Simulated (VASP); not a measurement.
# InP (Fm-3m) in VASP: notebook, part 7 of 7

VASP 6.6.1. The steps go on from the part before.

## Step 105: Equation of state, PBEsol, 20.59 Å³/atom

INCAR reads:

```
PREC = Accurate
ENCUT = 500
EDIFF = 1E-6
ISMEAR = 0
SIGMA = 0.05
LREAL = F
LASPH = T
NELM = 100
ALGO = Normal
ISIF = 2
LWAVE = F
LCHARG = F
GGA = PS
ADDGRID = F
```

KPOINTS reads:

```
Automatic mesh
0
Gamma
  12 12 12
```

POSCAR reads:

```
InP
1.0
    0.0000000000      2.7408640675      2.7408640675
    2.7408640675      0.0000000000      2.7408640675
    2.7408640675      2.7408640675      0.0000000000
In P
1 1
Direct
    0.0000000000      0.0000000000      0.0000000000
    0.5000000000      0.5000000000      0.5000000000
```

Potentials or basis: VASP PAW PBE potentials, release 64 (In_d, P).

Started as:

```sh
$ cat potpaw_PBE.64/In_d/POTCAR potpaw_PBE.64/P/POTCAR > POTCAR
$ mpirun -np 1 vasp_std > vasp.out
```

It took 26 s on 1 thread of Intel Xeon Platinum 8488C (Sapphire Rapids), shared host; peak memory 0.17 GiB.

The run converged, but some of its settings lie outside the range that counts as converged, so its numbers aren't taken as properties of the crystal.

What came out:

```
Free energy            : -8.7925 eV
Pressure               : -1.2 GPa
Band gap on the k mesh : none (metal or under the smearing width)
```

Caveat: the PAW data sets were made with another functional, which shifts forces and pressure a little.

## Step 106: Equation of state, PBEsol, 21.86 Å³/atom

INCAR is that of step 105.

KPOINTS is that of step 105.

POSCAR reads:

```
InP
1.0
    0.0000000000      2.7962499810      2.7962499810
    2.7962499810      0.0000000000      2.7962499810
    2.7962499810      2.7962499810      0.0000000000
In P
1 1
Direct
    0.0000000000      0.0000000000      0.0000000000
    0.5000000000      0.5000000000      0.5000000000
```

Started as:

```sh
$ cat potpaw_PBE.64/In_d/POTCAR potpaw_PBE.64/P/POTCAR > POTCAR
$ mpirun -np 1 vasp_std > vasp.out
```

Wall time 60 s (1 thread of Intel Xeon Platinum 8488C (Sapphire Rapids), shared host); peak memory 0.19 GiB.

The run converged, but some of its settings lie outside the range that counts as converged, so its numbers aren't taken as properties of the crystal.

What came out:

- Free energy: -8.7406 eV
- Pressure: -5.3 GPa
- Band gap on the k mesh: none (metal or under the smearing width)

Caveat: the PAW data sets were made with another functional, which shifts forces and pressure a little.

## Step 107: Equation of state, PBEsol, 20.59 Å³/atom

INCAR: that of step 106 with these lines changed.

```diff
@@ -1,3 +1,3 @@
 PREC = Accurate
-ENCUT = 500
+ENCUT = 600
 EDIFF = 1E-6
```

KPOINTS is that of step 106.

POSCAR reads:

```
InP
1.0
    0.0000000000      2.7408640675      2.7408640675
    2.7408640675      0.0000000000      2.7408640675
    2.7408640675      2.7408640675      0.0000000000
In P
1 1
Direct
    0.0000000000      0.0000000000      0.0000000000
    0.5000000000      0.5000000000      0.5000000000
```

Started as:

```sh
$ cat potpaw_PBE.64/In_d/POTCAR potpaw_PBE.64/P/POTCAR > POTCAR
$ mpirun -np 1 vasp_std > vasp.out
```

Run time: 56 s. Hardware: 1 thread of Intel Xeon Platinum 8488C (Sapphire Rapids), shared host; peak memory 0.2 GiB.

These settings aren't checked as converged: the numbers below hold their error.

What came out:

```
Free energy            : -8.7930 eV
Pressure               : -1.1 GPa
Band gap on the k mesh : none (metal or under the smearing width)
```

Caveat: the PAW data sets were made with another functional, which shifts forces and pressure a little.

## Step 108: Equation of state, PBEsol, 21.86 Å³/atom

INCAR is that of step 107.

KPOINTS is that of step 107.

POSCAR reads:

```
InP
1.0
    0.0000000000      2.7962499810      2.7962499810
    2.7962499810      0.0000000000      2.7962499810
    2.7962499810      2.7962499810      0.0000000000
In P
1 1
Direct
    0.0000000000      0.0000000000      0.0000000000
    0.5000000000      0.5000000000      0.5000000000
```

Potentials or basis: VASP PAW PBE potentials, release 64 (In_d, P).

Started as:

```sh
$ cat potpaw_PBE.64/In_d/POTCAR potpaw_PBE.64/P/POTCAR > POTCAR
$ mpirun -np 1 vasp_std > vasp.out
```

Run time: 28 s. Hardware: 1 thread of Intel Xeon Platinum 8488C (Sapphire Rapids), shared host; peak memory 0.2 GiB.

These settings aren't checked as converged: the numbers below hold their error.

What came out:

```
Free energy            : -8.7411 eV
Pressure               : -5.2 GPa
Band gap on the k mesh : none (metal or under the smearing width)
```

Caveat: the PAW data sets were made with another functional, which shifts forces and pressure a little.

## Step 109: Equation of state, PBEsol, 20.59 Å³/atom

INCAR: that of step 108 with these lines changed.

```diff
@@ -1,3 +1,3 @@
 PREC = Accurate
-ENCUT = 600
+ENCUT = 900
 EDIFF = 1E-6
```

KPOINTS reads:

```
Automatic mesh
0
Gamma
  10 10 10
```

POSCAR reads:

```
InP
1.0
    0.0000000000      2.7408640675      2.7408640675
    2.7408640675      0.0000000000      2.7408640675
    2.7408640675      2.7408640675      0.0000000000
In P
1 1
Direct
    0.0000000000      0.0000000000      0.0000000000
    0.5000000000      0.5000000000      0.5000000000
```

Started as:

```sh
$ cat potpaw_PBE.64/In_d/POTCAR potpaw_PBE.64/P/POTCAR > POTCAR
$ mpirun -np 1 vasp_std > vasp.out
```

Wall time 77 s (1 thread of Intel Xeon Platinum 8488C (Sapphire Rapids), shared host); peak memory 0.27 GiB.

These settings aren't checked as converged: the numbers below hold their error.

Results:

```yaml
Free_energy: -8.8043 eV
Pressure: -0.9 GPa
Band_gap_on_the_k_mesh: none (metal or under the smearing width)
```

Caveat: the PAW data sets were made with another functional, which shifts forces and pressure a little.

## Step 110: Equation of state, PBEsol, 21.86 Å³/atom

INCAR is that of step 109.

KPOINTS is that of step 109.

POSCAR reads:

```
InP
1.0
    0.0000000000      2.7962499810      2.7962499810
    2.7962499810      0.0000000000      2.7962499810
    2.7962499810      2.7962499810      0.0000000000
In P
1 1
Direct
    0.0000000000      0.0000000000      0.0000000000
    0.5000000000      0.5000000000      0.5000000000
```

Started as:

```sh
$ cat potpaw_PBE.64/In_d/POTCAR potpaw_PBE.64/P/POTCAR > POTCAR
$ mpirun -np 1 vasp_std > vasp.out
```

It took 76 s on 1 thread of Intel Xeon Platinum 8488C (Sapphire Rapids), shared host; peak memory 0.27 GiB.

The run converged, but some of its settings lie outside the range that counts as converged, so its numbers aren't taken as properties of the crystal.

Results:

| Quantity | Value |
| --- | --- |
| Free energy | -8.7548 eV |
| Pressure | -5.0 GPa |
| Band gap on the k mesh | none (metal or under the smearing width) |

Caveat: the PAW data sets were made with another functional, which shifts forces and pressure a little.

## Step 111: RPA correlation energy, PBE (volume scaled by 1.04)

POSCAR reads:

```
InP
1.0
    0.0000000000      2.8052702047      2.8052702047
    2.8052702047      0.0000000000      2.8052702047
    2.8052702047      2.8052702047      0.0000000000
In P
1 1
Direct
    0.0000000000      0.0000000000      0.0000000000
    0.5000000000      0.5000000000      0.5000000000
```

INCAR.step1 reads:

```
  PREC = Accurate
  ENCUT = 350
  EDIFF = 1E-8
  ISMEAR = 0
  SIGMA = 0.05
  LREAL = False
  LASPH = True
  NELM = 60
  ALGO = Normal
  LWAVE = True
  LCHARG = False
  GGA = PE
```

INCAR.step2 reads:

```
  PREC = Accurate
  ENCUT = 350
  EDIFF = 1E-8
  ISMEAR = 0
  SIGMA = 0.05
  LREAL = False
  LASPH = True
  NELM = 1
  ALGO = EIGENVAL
  LWAVE = False
  LCHARG = False
  GGA = PE
  LHFCALC = True
  AEXX = 1.0
  ALDAC = 0.0
  AGGAC = 0.0
  ISTART = 1
  PRECFOCK = Fast
```

INCAR.step3 reads:

```
  PREC = Accurate
  ENCUT = 350
  EDIFF = 1E-8
  ISMEAR = 0
  SIGMA = 0.05
  LREAL = False
  LASPH = True
  NELM = 1
  ALGO = Exact
  LWAVE = True
  LCHARG = False
  GGA = PE
  NBANDS = 660
  LOPTICS = True
  ISTART = 1
```

INCAR.step4 reads:

```
  PREC = Accurate
  ENCUT = 350
  EDIFF = 1E-8
  ISMEAR = 0
  SIGMA = 0.05
  LREAL = False
  LASPH = True
  NELM = 60
  ALGO = ACFDT
  LWAVE = False
  LCHARG = False
  GGA = PE
  NBANDS = 660
  ENCUTGW = 200
  NOMEGA = 8
  ISTART = 1
  PRECFOCK = Fast
```

KPOINTS reads:

```
Automatic mesh
0
Gamma
  4 4 4
```

Potentials or basis: VASP PAW PBE potentials, release 64 (In_d_GW, P_GW).

Started as:

```sh
$ cat potpaw_PBE.64/In_d_GW/POTCAR potpaw_PBE.64/P_GW/POTCAR > POTCAR
$ cp INCAR.step1 INCAR
$ mpirun -np 1 vasp_std > vasp.out
$ cp INCAR.step2 INCAR
$ mpirun -np 1 vasp_std > vasp.out
$ cp INCAR.step3 INCAR
$ mpirun -np 1 vasp_std > vasp.out
$ cp INCAR.step4 INCAR
$ mpirun -np 1 vasp_std > vasp.out
```

OUTCAR:

```text
PREC = Accurate
   ENCUT = 350
   EDIFF = 1E-8
   ISMEAR = 0
   LREAL = False
   LASPH = True
   NELM = 60
   GGA = PE
   ENCUTGW = 200
   ISTART = 1
   PRECFOCK = Fast

 ion  position               nearest neighbor table
   1  0.000  0.000  0.000-
   2  0.500  0.500  0.500-

  LATTYP: Found a face centered cubic cell.
 ALAT       =     5.6105404094

  Lattice vectors:

 A1 = (   0.0000000000,   2.8052702047,   2.8052702047)
 A2 = (   2.8052702047,   0.0000000000,   2.8052702047)
 A3 = (   2.8052702047,   2.8052702047,   0.0000000000)

Analysis of symmetry for initial positions (statically):
=====================================================================
 Subroutine PRICEL returns:
 Original cell was already a primitive cell.

 Routine SETGRP: Setting up the symmetry group for a
 face centered cubic supercell.

 Subroutine GETGRP returns: Found 48 space group operations
 (whereof 48 operations were pure point group operations)
 out of a pool of 48 trial point group operations.

The static configuration has the point symmetry O_h .

Analysis of symmetry for dynamics (positions and initial velocities):
=====================================================================
 Subroutine PRICEL returns:
 Original cell was already a primitive cell.

 Routine SETGRP: Setting up the symmetry group for a
 face centered cubic supercell.

 Subroutine GETGRP returns: Found 48 space group operations
 (whereof 48 operations were pure point group operations)
 out of a pool of 48 trial point group operations.

The dynamic configuration has the point symmetry O_h .

 Subroutine INISYM returns: Found 48 space group operations
 (whereof 48 operations are pure point group operations),
 and found     1 'primitive' translations

----------------------------------------------------------------------------------------

                                     Primitive cell

  volume of cell :      44.1524

  direct lattice vectors                    reciprocal lattice vectors
     0.000000000  2.805270205  2.805270205    -0.178235950  0.178235950  0.178235950
     2.805270205  0.000000000  2.805270205     0.178235950 -0.178235950  0.178235950
     2.805270205  2.805270205  0.000000000     0.178235950  0.178235950 -0.178235950

  length of vectors
     3.967251170  3.967251170  3.967251170     0.308713721  0.308713721  0.308713721

  position of ions in fractional coordinates (direct lattice)
     0.000000000  0.000000000  0.000000000
     0.500000000  0.500000000  0.500000000

  ion indices of the primitive-cell ions
   primitive index   ion index
                 1           1
                 2           2

----------------------------------------------------------------------------------------

 KPOINTS: Automatic mesh

Automatic generation of k-mesh.
 Grid dimensions read from file:
 generate k-points for:    4    4    4

 Generating k-lattice:

  Cartesian coordinates                     Fractional coordinates (reciprocal lattice)
    -0.044558988  0.044558988  0.044558988     0.250000000  0.000000000  0.000000000
     0.044558988 -0.044558988  0.044558988     0.000000000  0.250000000  0.000000000
     0.044558988  0.044558988 -0.044558988     0.000000000  0.000000000  0.250000000

  Length of vectors
     0.077178430  0.077178430  0.077178430

  Shift w.r.t. Gamma in fractional coordinates (k-lattice)
     0.000000000  0.000000000  0.000000000

 Subroutine IBZKPT returns following result:
 ===========================================

 Found      8 irreducible k-points:

 Following reciprocal coordinates:
            Coordinates               Weight
  0.000000  0.000000  0.000000      1.000000
  0.250000  0.000000  0.000000      8.000000
  0.500000  0.000000  0.000000      4.000000
  0.250000  0.250000  0.000000      6.000000
  0.500000  0.250000  0.000000     24.000000
 -0.250000  0.250000  0.000000     12.000000
  0.500000  0.500000  0.000000      3.000000
 -0.250000  0.500000  0.250000      6.000000
   k-points           NKPTS =      8   k-points in BZ     NKDIM =     64   number of bands    NBANDS=    660
   number of dos      NEDOS =    301   number of ions     NIONS =      2
   total plane-waves  NPLWV =  13824
   dimension x,y,z NGX =    24 NGY =   24 NGZ =   24
   dimension x,y,z NGXF=    48 NGYF=   48 NGZF=   48
   ions per type =               1   1
   NGX,Y,Z   is equivalent  to a cutoff of  10.06, 10.06, 10.06 a.u.
   NGXF,Y,Z  is equivalent  to a cutoff of  20.11, 20.11, 20.11 a.u.
 SYSTEM =  unknown system
   PREC   = accura    normal or accurate (medium, high low for compatibility)
   ISTART =      1    job   : 0-new  1-cont  2-samecut
   ICHARG =      0    charge: 1-file 2-atom 10-const
   ISPIN  =      1    spin polarized calculation?
   LNONCOLLINEAR =      F non collinear calculations
   LSORBIT =      F    spin-orbit coupling
   LASPH  =      T    aspherical Exc in radial PAW
   ENCUT  =  350.0 eV  25.72 Ry    5.07 a.u.   6.05  6.05  6.05*2*pi/ulx,y,z
   NELM   =     60;   NELMIN=  2; NELMDL=  0     # of ELM steps
   EDIFF  = 0.1E-07   stopping-criterion for ELM
   LREAL  =      F    real-space projection
   EDIFFG = 0.1E-06   stopping-criterion for IOM
   NSW    =      0    number of steps for IOM
   IBRION =     -1    ionic relax: 0-MD 1-quasi-New 2-CG
   NFREE  =      0    steps in history (QN), initial steepest desc. (CG)
   ISIF   =      0    stress and relaxation
   ISYM   =      3    0-nonsym 1-usesym 2-fastsym
   POTIM  = 0.5000    time-step for ionic-motion
   TEBEG  =    0.0;   TEEND  =   0.0 temperature during run
   PSTRESS=    0.0 pullay stress
   NELECT =      18.0000    total number of electrons
   NUPDOWN=      -1.0000    fix difference up-down
   EMIN   =  10.00;   EMAX   =-10.00  energy-range for DOS
   EFERMI =   0.00;   METHOD = LEGACY
   ISMEAR =     0;   SIGMA  =   0.05  broadening in eV -4-tet -1-fermi 0-gaus
   EFERMI_NEDOS =   21; number of points for ismear=-14 and -15
   IALGO  =     38    algorithm
   IMIX   =      4    mixing-type and parameters
     AMIX     =   0.40;   BMIX     =  1.00
     AMIX_MAG =   1.60;   BMIX_MAG =  1.00
  volume/ion in A,a.u.               =      22.08       148.98
  Fermi-wavevector in a.u.,A,eV,Ry     =   1.213895  2.293928 20.048729  1.473540
  Thomas-Fermi vector in A             =   2.349332
   LORBIT       =      0    0 simple, 1 ext, 2 COOP (PROOUT), +10 PAW based schemes
   GGA     = PE    functional components
   LHFCALC =     T    Hartree Fock is set to
   PRECFOCK=fast      Normal, Fast or Accurate (Low or Medium for compatibility)
   ENCUT4O =  -1.0   cutoff for four orbital integrals eV
   NKREDX  =     1    reduce k-point grid by
   NKREDY  =     1    reduce k-point grid by
   NKREDZ  =     1    reduce k-point grid by
   AEXX    =    1.0000 exact exchange contribution
   HFSCREEN=    0.0000 screening length (either q_TF or 0.3 A-1)
   HFSCREENC=   0.0000 screening length for correlation (either q_TF or 0.3 A-1)
   ENCUTFOCK=  -1.0 apply spherical cutoff to Coloumb kernel
   IVDW    =     0    specifies the selected vdW correction
   LEPSILON=     F    determine dielectric tensor
   LRPA    =     F    only Hartree local field effects (RPA)
   LRPAFORCE           =     F    calculate RPA forces
   ENCUTGW             = 200.0    cutoff for response function in eV
   ENCUTGWSOFT         = 160.0    soft cutoff for Coulomb kernel in GW response function in eV
   ENCUTLF             =  -1.0    cutoff for local field effects
   NELMGW              =     1    number of iterations in solving QP/BSE equation
   NELMHF              =     1    number of iterations in the inner HF iteration
   NKREDLFX            =     1    NKREDLFY  =   1   NKREDLFZ  =   1
 non-spin polarized calculation
 Gauss-broadening in eV      SIGMA  =   0.05
  energy-cutoff  :      350.00
  volume of cell :       44.15
 maximum number of plane-waves:       660
  NGX = 14; NGY = 14; NGZ = 14
   NGX = 13   NGY = 13   NGZ = 13
 maximum number of plane-waves:       290

      cutoff energy     smooth cutoff   RPA   correlation   Hartree contr. to MP2
---------------------------------------------------------------------------------
            200.000           160.000      -10.8394304285      -40.6221848375
            190.476           152.381      -10.8191760704      -40.5927861616
            181.406           145.125      -10.7966894732      -40.5597854511
            172.768           138.214      -10.7722499577      -40.5235750788
            164.541           131.632      -10.7453571366      -40.4833795541
            156.705           125.364      -10.7160196955      -40.4392206824
            149.243           119.394      -10.6843789675      -40.3912184767
            142.136           113.709      -10.6497712566      -40.3383190196
  linear regression
  converged value                          -11.1247412209      -41.0504568893
```

Wall time 17 min (1 thread of Intel Xeon Platinum 8259CL at 2.50GHz (Skylake/Cascade Lake), shared host); peak memory 0.66 GiB.

Results:

```yaml
Band_gap_on_the_k_mesh_mean-field_level: none (metal or under the smearing width)
RPA_correlation_energy: -5.562 eV/atom
RPA_total_energy_per_cell: -24.855 eV
RPA_correlation_energy_per_cell: -11.125 eV
```

Caveat: the k mesh is coarse (spacing up to 0.48 Å⁻¹), so the values aren't converged; the ground state has no gap, which makes the many-body step unreliable.
